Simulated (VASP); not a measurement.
# TiTc (Pm-3m) in VASP: a series of runs

Runs on TiTc. Level: r2SCAN. Tasks: relaxation of the atoms, single point.

Everything below comes from runs of VASP 6.6.1. Logs are shortened: lines on timing, memory, paths and dates and some standing lists are left out, and cuts for length are marked.

## 1. The cell of the first run

The structure is cubic, space group Pm-3m (No. 221). Conventional cell: a = 3.050 Å, b = 3.050 Å, c = 3.050 Å, α = 90.00°, β = 90.00°, γ = 90.00°. Within 3.5 Å of Ti (site symmetry m-3m) lie 8 Tc at 2.64 Å and 6 Ti at 3.05 Å. Within 3.5 Å of Tc (site symmetry m-3m) lie 8 Ti at 2.64 Å and 6 Tc at 3.05 Å.

## 2. Relaxation of the atoms, r2SCAN

File POSCAR:

```
TiTc
1.0
    3.0498330100      0.0000000000      0.0000000000
    0.0000000000      3.0498330100      0.0000000000
    0.0000000000      0.0000000000      3.0498330100
Ti Tc
1 1
Direct
    0.5000000000      0.5000000000      0.5000000000
    0.0000000000      0.0000000000      0.0000000000
```

File INCAR.step1:

```
PREC = Accurate
ENCUT = 520
ISMEAR = -1
SIGMA = 0.1
LREAL = False
LASPH = True
NELM = 100
GGA = PE
ALGO = Normal
EDIFF = 1E-4
LWAVE = True
LCHARG = False
```

File INCAR.step2:

```
PREC = Accurate
ENCUT = 520
EDIFF = 1E-6
ISMEAR = -1
SIGMA = 0.1
LREAL = False
LASPH = True
NELM = 100
ALGO = Normal
ISIF = 2
LWAVE = False
LCHARG = False
METAGGA = R2SCAN
LMIXTAU = True
IBRION = 2
NSW = 50
EDIFFG = -0.01
ISTART = 1
```

File KPOINTS:

```
regular mesh
0
Gamma
  11 11 11
```

Potentials or basis: VASP PAW PBE potentials, release 64 (Ti_sv, Tc_pv).

On the command line:

```
> cat potpaw_PBE.64/Ti_sv/POTCAR potpaw_PBE.64/Tc_pv/POTCAR > POTCAR
> cp INCAR.step1 INCAR
> mpirun -np 1 vasp_std > vasp.out
> cp INCAR.step2 INCAR
> mpirun -np 1 vasp_std > vasp.out
```

OUTCAR:

```text
PREC = Accurate
   ENCUT = 520
   EDIFF = 1E-6
   ISMEAR = -1
   LREAL = False
   LASPH = True
   NELM = 100
   ISIF = 2
   METAGGA = R2SCAN
   IBRION = 2
   NSW = 50
   EDIFFG = -0.01
   ISTART = 1

 ion  position               nearest neighbor table
   1  0.500  0.500  0.500-   2 2.64   2 2.64   2 2.64   2 2.64   2 2.64   2 2.64   2 2.64   2 2.64

   2  0.000  0.000  0.000-   1 2.64   1 2.64   1 2.64   1 2.64   1 2.64   1 2.64   1 2.64   1 2.64

  LATTYP: Found a simple cubic cell.
 ALAT       =     3.0498330100

  Lattice vectors:

 A1 = (   3.0498330100,   0.0000000000,   0.0000000000)
 A2 = (   0.0000000000,   3.0498330100,   0.0000000000)
 A3 = (   0.0000000000,   0.0000000000,   3.0498330100)

Analysis of symmetry for initial positions (statically):
=====================================================================
 Subroutine PRICEL returns:
 Original cell was already a primitive cell.

 Routine SETGRP: Setting up the symmetry group for a
 simple cubic supercell.

 Subroutine GETGRP returns: Found 48 space group operations
 (whereof 48 operations were pure point group operations)
 out of a pool of 48 trial point group operations.

The static configuration has the point symmetry O_h .

Analysis of symmetry for dynamics (positions and initial velocities):
=====================================================================
 Subroutine PRICEL returns:
 Original cell was already a primitive cell.

 Routine SETGRP: Setting up the symmetry group for a
 simple cubic supercell.

 Subroutine GETGRP returns: Found 48 space group operations
 (whereof 48 operations were pure point group operations)
 out of a pool of 48 trial point group operations.

The dynamic configuration has the point symmetry O_h .

 Subroutine INISYM returns: Found 48 space group operations
 (whereof 48 operations are pure point group operations),
 and found     1 'primitive' translations

----------------------------------------------------------------------------------------

                                     Primitive cell

  volume of cell :      28.3680

  direct lattice vectors                    reciprocal lattice vectors
     3.049833010  0.000000000  0.000000000     0.327886805  0.000000000  0.000000000
     0.000000000  3.049833010  0.000000000     0.000000000  0.327886805  0.000000000
     0.000000000  0.000000000  3.049833010     0.000000000  0.000000000  0.327886805

  length of vectors
     3.049833010  3.049833010  3.049833010     0.327886805  0.327886805  0.327886805

  position of ions in fractional coordinates (direct lattice)
     0.500000000  0.500000000  0.500000000
     0.000000000  0.000000000  0.000000000

  ion indices of the primitive-cell ions
   primitive index   ion index
                 1           1
                 2           2

----------------------------------------------------------------------------------------

 KPOINTS: regular mesh

Automatic generation of k-mesh.
 Grid dimensions read from file:
 generate k-points for:   11   11   11

 Generating k-lattice:

  Cartesian coordinates                     Fractional coordinates (reciprocal lattice)
     0.029807891  0.000000000  0.000000000     0.090909091  0.000000000  0.000000000
     0.000000000  0.029807891  0.000000000     0.000000000  0.090909091  0.000000000
     0.000000000  0.000000000  0.029807891     0.000000000  0.000000000  0.090909091

  Length of vectors
     0.029807891  0.029807891  0.029807891

  Shift w.r.t. Gamma in fractional coordinates (k-lattice)
     0.000000000  0.000000000  0.000000000

 Subroutine IBZKPT returns following result:
 ===========================================

 Found     56 irreducible k-points:

 Following reciprocal coordinates:
            Coordinates               Weight
  0.000000  0.000000  0.000000      1.000000
  0.090909  0.000000  0.000000      6.000000
  0.181818  0.000000  0.000000      6.000000
  0.272727  0.000000  0.000000      6.000000
  0.363636  0.000000  0.000000      6.000000
  0.454545  0.000000  0.000000      6.000000
[... 16 lines left out ...]
  0.181818  0.090909  0.090909     24.000000
  0.272727  0.090909  0.090909     24.000000
 [... further k-points ...]
   k-points           NKPTS =     56   k-points in BZ     NKDIM =     56   number of bands    NBANDS=     16
   number of dos      NEDOS =    301   number of ions     NIONS =      2
   total plane-waves  NPLWV =  13824
   dimension x,y,z NGX =    24 NGY =   24 NGZ =   24
   dimension x,y,z NGXF=    48 NGYF=   48 NGZF=   48
   ions per type =               1   1
   NGX,Y,Z   is equivalent  to a cutoff of  13.08, 13.08, 13.08 a.u.
   NGXF,Y,Z  is equivalent  to a cutoff of  26.16, 26.16, 26.16 a.u.
 SYSTEM =  unknown system
   PREC   = accura    normal or accurate (medium, high low for compatibility)
   ISTART =      1    job   : 0-new  1-cont  2-samecut
   ICHARG =      0    charge: 1-file 2-atom 10-const
   ISPIN  =      1    spin polarized calculation?
   LNONCOLLINEAR =      F non collinear calculations
   LSORBIT =      F    spin-orbit coupling
   LASPH  =      T    aspherical Exc in radial PAW
   ENCUT  =  520.0 eV  38.22 Ry    6.18 a.u.   5.67  5.67  5.67*2*pi/ulx,y,z
   NELM   =    100;   NELMIN=  2; NELMDL=  0     # of ELM steps
   EDIFF  = 0.1E-05   stopping-criterion for ELM
   LREAL  =      F    real-space projection
   EDIFFG = -.1E-01   stopping-criterion for IOM
   NSW    =     50    number of steps for IOM
   IBRION =      2    ionic relax: 0-MD 1-quasi-New 2-CG
   NFREE  =      1    steps in history (QN), initial steepest desc. (CG)
   ISIF   =      2    stress and relaxation
   ISYM   =      2    0-nonsym 1-usesym 2-fastsym
   POTIM  = 0.5000    time-step for ionic-motion
   TEBEG  =    0.0;   TEEND  =   0.0 temperature during run
   PSTRESS=    0.0 pullay stress
   NELECT =      25.0000    total number of electrons
   NUPDOWN=      -1.0000    fix difference up-down
   EMIN   =  10.00;   EMAX   =-10.00  energy-range for DOS
   EFERMI =   0.00;   METHOD = LEGACY
   ISMEAR =    -1;   SIGMA  =   0.10  broadening in eV -4-tet -1-fermi 0-gaus
   EFERMI_NEDOS =   21; number of points for ismear=-14 and -15
   IALGO  =     38    algorithm
   IMIX   =      4    mixing-type and parameters
     AMIX     =   0.40;   BMIX     =  1.00
     AMIX_MAG =   1.60;   BMIX_MAG =  1.00
  volume/ion in A,a.u.               =      14.18        95.72
  Fermi-wavevector in a.u.,A,eV,Ry     =   1.569563  2.966044 33.518337  2.463528
  Thomas-Fermi vector in A             =   2.671427
   LORBIT       =      0    0 simple, 1 ext, 2 COOP (PROOUT), +10 PAW based schemes
   METAGGA = R2SCAN    functional components
   LHFCALC =     F    Hartree Fock is set to
   AEXX    =    0.0000 exact exchange contribution
   IVDW    =     0    specifies the selected vdW correction
   LEPSILON=     F    determine dielectric tensor
   LRPA    =     F    only Hartree local field effects (RPA)
 conjugate gradient relaxation of ions
 non-spin polarized calculation
  energy-cutoff  :      520.00
  volume of cell :       28.37
 maximum number of plane-waves:       784
 NGX is ok and might be reduce to    24
   NGX = 11   NGY = 11   NGZ = 11

 number of electron      25.0000012 magnetization

 Free energy of the ion-electron system (eV)
  ---------------------------------------------------
  ext. energy  EPLUGINS =         0.00000000
  ---------------------------------------------------
  free energy    TOTEN  =       -39.96493592 eV

  energy without entropy =      -39.90754182  energy(sigma->0) =      -39.93623887

 E-fermi :  11.3036     XC(G=0): -14.3389

 val. band max:       11.2820836757   @ k =   0.1818   0.0000   0.0000
 cond. band min:      11.3226591955   @ k =   0.4545   0.3636   0.0909
 fundamental gap:      0.0405755198
 Fermi energy:        11.3035650026

 k-point     1 :       0.0000    0.0000    0.0000
  band No.  band energies     occupation
      1     -47.2025      2.00000
      2     -27.9987      2.00000
      3     -27.9987      2.00000
      4     -27.9987      2.00000
      5     -22.2805      2.00000
      6     -22.2805      2.00000
[... 8 lines left out ...]
     15      14.2730      0.00000
     16      16.0185      0.00000

 k-point     2 :       0.0909    0.0000    0.0000
  band No.  band energies     occupation
      1     -47.2009      2.00000
      2     -28.0174      2.00000
      3     -27.9947      2.00000
      4     -27.9947      2.00000
      5     -22.3058      2.00000
      6     -22.2827      2.00000
[... 8 lines left out ...]
     15      14.3425      0.00000
     16      15.6386      0.00000

 k-point     3 :       0.1818    0.0000    0.0000
  band No.  band energies     occupation
      1     -47.1965      2.00000
      2     -28.0671      2.00000
      3     -27.9838      2.00000
      4     -27.9838      2.00000
      5     -22.3733      2.00000
      6     -22.2888      2.00000
[... 8 lines left out ...]
     15      14.5341      0.00000
     16      14.8161      0.00000

 k-point     4 :       0.2727    0.0000    0.0000
  band No.  band energies     occupation
      1     -47.1909      2.00000
      2     -28.1316      2.00000
      3     -27.9696      2.00000
      4     -27.9696      2.00000
      5     -22.4606      2.00000
      6     -22.2968      2.00000
[... 8 lines left out ...]
     15      13.9614      0.00000
     16      13.9615      0.00000
[... 324 lines left out ...]
 k-point    22 :       0.0909    0.0909    0.0909
  band No.  band energies     occupation
      1     -47.1975      2.00000
      2     -28.0164      2.00000
      3     -28.0164      2.00000
      4     -27.9991      2.00000
      5     -22.3275      2.00000
      6     -22.2982      2.00000
[... 8 lines left out ...]
     15      14.1303      0.00000
     16      14.4473      0.00000

 k-point    23 :       0.1818    0.0909    0.0909
  band No.  band energies     occupation
      1     -47.1929      2.00000
      2     -28.0661      2.00000
      3     -28.0050      2.00000
      4     -27.9955      2.00000
      5     -22.3786      2.00000
      6     -22.3076      2.00000
[... 8 lines left out ...]
     15      13.7514      0.00000
     16      14.3628      0.00000

 k-point    24 :       0.2727    0.0909    0.0909
  band No.  band energies     occupation
      1     -47.1868      2.00000
      2     -28.1333      2.00000
      3     -27.9900      2.00000
      4     -27.9881      2.00000
      5     -22.4549      2.00000
      6     -22.3139      2.00000
[... 8 lines left out ...]
     15      13.4558      0.00000
     16      14.0534      0.00000

 [... further k-points ...]

------------------------ aborting loop because EDIFF is reached ----------------------------------------

  FORCE on cell =-STRESS in cart. coord.  units (eV):
  Direction    XX          YY          ZZ          XY          YZ          ZX
  --------------------------------------------------------------------------------------
  -------------------------------------------------------------------------------------
  Total        1.8217252      1.8217252      1.8217252      0.0000000     -0.0000000      0.0000000
  in kB      102.8881303    102.8881303    102.8881303      0.0000000     -0.0000000      0.0000000
  external PRESSURE =     102.8881303 kB  Pullay stress =       0.0000000 kB

 VOLUME and BASIS-vectors are now :
 -----------------------------------------------------------------------------
  energy-cutoff  :      520.00
  volume of cell :       28.37
      direct lattice vectors                 reciprocal lattice vectors
     3.049833010  0.000000000  0.000000000     0.327886805  0.000000000  0.000000000
     0.000000000  3.049833010  0.000000000     0.000000000  0.327886805  0.000000000
     0.000000000  0.000000000  3.049833010     0.000000000  0.000000000  0.327886805

 POSITION                                       TOTAL-FORCE (eV/Angst)
 -----------------------------------------------------------------------------------
      1.52492      1.52492      1.52492         0.000000      0.000000      0.000000
      0.00000      0.00000      0.00000         0.000000      0.000000      0.000000
 -----------------------------------------------------------------------------------
    total drift:                                0.000000      0.000000     -0.000000

  FREE ENERGIE OF THE ION-ELECTRON SYSTEM (eV)
  ---------------------------------------------------
  free  energy   TOTEN  =       -39.9649359248 eV

  energy  without entropy=      -39.9075418229  energy(sigma->0) =      -39.93623887

 reached required accuracy - stopping structural energy minimisation
```

It took 54 s on 1 thread of AMD EPYC 9R45 (Zen 5), shared host; peak memory 0.13 GiB.

Results:

- Free energy: -39.9649 eV
- Pressure after relaxing: 10.3 GPa
- Band gap on the k mesh: zero (an odd number of electrons rules out a gap without spin polarisation)

Final structure:
```
Ti Tc
1.0
     3.04983    0.00000    0.00000
     0.00000    3.04983    0.00000
     0.00000    0.00000    3.04983
Ti Tc
1 1
Direct
  0.50000 0.50000 0.50000
  0.00000 0.00000 0.00000
```

Levels at points of the mesh, in eV from the Fermi level:
| k point | band 10 | band 11 | band 12 | band 13 | band 14 | band 15 | band 16 |
| --- | --- | --- | --- | --- | --- | --- | --- |
| (0.00, 0.00, 0.00) | -4.47 | -0.29 | -0.29 | -0.29 | 2.97 | 2.97 | 4.71 |

Caveat: the relaxation stopped at its first step, so nothing moved; the PAW data sets were made with another functional, which shifts forces and pressure a little.

## 3. Relaxation of the atoms, r2SCAN

This run uses another cell than the first one, of 14.48 Å³/atom.

File POSCAR:

```
TiTc
1.0
    3.0708670100      0.0000000000      0.0000000000
    0.0000000000      3.0708670100      0.0000000000
    0.0000000000      0.0000000000      3.0708670100
Ti Tc
1 1
Direct
    0.5000000000      0.5000000000      0.5000000000
    0.0000000000      0.0000000000      0.0000000000
```

File INCAR.step1:

```
SYSTEM = TiTc
PREC = Accurate
ENCUT = 520
ISMEAR = -1
SIGMA = 0.1
LREAL = .FALSE.
LASPH = .TRUE.
NELM = 100
GGA = PE
ALGO = Normal
EDIFF = 1E-4
LWAVE = .TRUE.
LCHARG = .FALSE.
```

File INCAR.step2:

```
SYSTEM = TiTc
PREC = Accurate
ENCUT = 520
EDIFF = 1E-6
ISMEAR = -1
SIGMA = 0.1
LREAL = .FALSE.
LASPH = .TRUE.
NELM = 100
ALGO = Normal
ISIF = 2
LWAVE = .FALSE.
LCHARG = .FALSE.
METAGGA = R2SCAN
LMIXTAU = .TRUE.
IBRION = 2
NSW = 50
EDIFFG = -0.01
ISTART = 1
```

File KPOINTS:

```
Automatic mesh
0
G
  11 11 11
  0 0 0
```

Potentials or basis: VASP PAW PBE potentials, release 64 (Ti_sv, Tc_pv).

On the command line:

```
> cat potpaw_PBE.64/Ti_sv/POTCAR potpaw_PBE.64/Tc_pv/POTCAR > POTCAR
> cp INCAR.step1 INCAR
> mpirun -np 1 vasp_std > vasp.out
> cp INCAR.step2 INCAR
> mpirun -np 1 vasp_std > vasp.out
```

Wall time 55 s (1 thread of AMD EPYC 9R45 (Zen 5), shared host); peak memory 0.13 GiB.

It converged, with:

```yaml
Free_energy: -39.9943 eV
Pressure_after_relaxing: 5.2 GPa
Band_gap_on_the_k_mesh: zero (an odd number of electrons rules out a gap without spin polarisation)
```

Final structure:
```cif
data_structure
_symmetry_space_group_name_H-M 'P 1'
_symmetry_Int_Tables_number 1
_cell_length_a 3.0709
_cell_length_b 3.0709
_cell_length_c 3.0709
_cell_angle_alpha 90.000
_cell_angle_beta 90.000
_cell_angle_gamma 90.000
_cell_volume 28.96
loop_
_atom_site_label
_atom_site_type_symbol
_atom_site_fract_x
_atom_site_fract_y
_atom_site_fract_z
_atom_site_occupancy
Ti1 Ti 0.50000 0.50000 0.50000 1
Tc1 Tc 0.00000 0.00000 0.00000 1
```

Levels at points of the mesh, in eV from the Fermi level:
```tsv
k point	band 10	band 11	band 12	band 13	band 14	band 15	band 16
(0.00, 0.00, 0.00)	-4.32	-0.27	-0.27	-0.27	2.93	2.93	4.61
```

Caveat: the relaxation stopped at its first step, so nothing moved; the PAW data sets were made with another functional, which shifts forces and pressure a little.

## 4. Single point, r2SCAN

This run uses another cell than the first one, of 15.07 Å³/atom.

File POSCAR:

```
TiTc
1.0
    3.1120916200      0.0000000000      0.0000000000
    0.0000000000      3.1120916200      0.0000000000
    0.0000000000      0.0000000000      3.1120916200
Ti Tc
1 1
Direct
    0.5000000000      0.5000000000      0.5000000000
    0.0000000000      0.0000000000      0.0000000000
```

File INCAR.step1:

```
SYSTEM = TiTc
PREC     = Accurate       ! precision mode
ENCUT    = 620            ! plane-wave cutoff, eV
ISMEAR   = -1             ! smearing method
SIGMA    = 0.1            ! smearing width, eV
LREAL    = .False.        ! projectors in reciprocal space
LASPH    = .True.         ! aspherical terms in the spheres
NELM     = 120            ! most SCF steps
NBANDS   = 20             ! bands
GGA      = PE             ! functional
ALGO     = Normal         ! electronic algorithm
EDIFF    = 1E-5           ! SCF threshold, eV
LWAVE    = .True.         ! write WAVECAR
LCHARG   = .False.        ! write CHGCAR
GGA_COMPAT= .False.
```

File INCAR.step2:

```
SYSTEM = TiTc
PREC     = Accurate       ! precision mode
ENCUT    = 620            ! plane-wave cutoff, eV
EDIFF    = 1E-6           ! SCF threshold, eV
ISMEAR   = -1             ! smearing method
SIGMA    = 0.1            ! smearing width, eV
LREAL    = .False.        ! projectors in reciprocal space
LASPH    = .True.         ! aspherical terms in the spheres
NELM     = 120            ! most SCF steps
ALGO     = Normal         ! electronic algorithm
ISIF     = 2              ! what is computed and relaxed
LWAVE    = .False.        ! write WAVECAR
LCHARG   = .False.        ! write CHGCAR
METAGGA  = R2SCAN         ! meta-GGA
LMIXTAU  = .True.       
NBANDS   = 20             ! bands
ISTART   = 1            
GGA_COMPAT= .False.
```

File KPOINTS:

```
regular mesh
0
Gamma
  11 11 11
  0 0 0
```

Potentials or basis: VASP PAW PBE potentials, release 64 (Ti_sv, Tc_sv).

On the command line:

```
> cat potpaw_PBE.64/Ti_sv/POTCAR potpaw_PBE.64/Tc_sv/POTCAR > POTCAR
> cp INCAR.step1 INCAR
> mpirun -np 1 vasp_std > vasp.out
> cp INCAR.step2 INCAR
> mpirun -np 1 vasp_std > vasp.out
```

It took 3 min on 1 thread of AMD EPYC 7R13 (Zen 3), shared host; peak memory 0.16 GiB.

It converged, with:

```
Free energy            : -39.9966 eV
Pressure               : -3.5 GPa
Band gap on the k mesh : zero (an odd number of electrons rules out a gap without spin polarisation)
```

Levels at points of the mesh, in eV from the Fermi level:
```csv
k point,band 11,band 12,band 13,band 14,band 15,band 16,band 17,band 18
"(0.00, 0.00, 0.00)",-4.04,-0.23,-0.23,-0.23,2.83,2.83,4.39,4.39
```

Caveat: the cell stands under tension; the PAW data sets were made with another functional, which shifts forces and pressure a little.

## 5. The runs side by side

```tsv
task	potentials or basis	cell	cutoff (eV)	gap on the mesh (eV)	pressure (GPa)
relaxation of the atoms	VASP PAW PBE potentials, release 64 (Ti_sv, Tc_pv)	atoms relaxed from a = 3.050 Å, 2 atoms	520	none	10.3
relaxation of the atoms	VASP PAW PBE potentials, release 64 (Ti_sv, Tc_pv)	atoms relaxed from a = 3.071 Å, 2 atoms	520	none	5.2
single point	VASP PAW PBE potentials, release 64 (Ti_sv, Tc_sv)	a = 3.112 Å, 2 atoms	620	none	-3.5
```

Alike in all rows: level r2SCAN; no spin polarisation; k mesh 11 × 11 × 11; smearing fermi-dirac 0.1 eV.

Caveats: the PAW data sets were made with another functional, which shifts forces and pressure a little; the relaxation stopped at its first step, so nothing moved (at least some runs); the cell stands under tension (at least some runs).

Total energies depend on the potentials used, so only differences within one code and one set of settings carry meaning.

The gap in the log of VASP goes by the Fermi energy; the results here count the filled bands.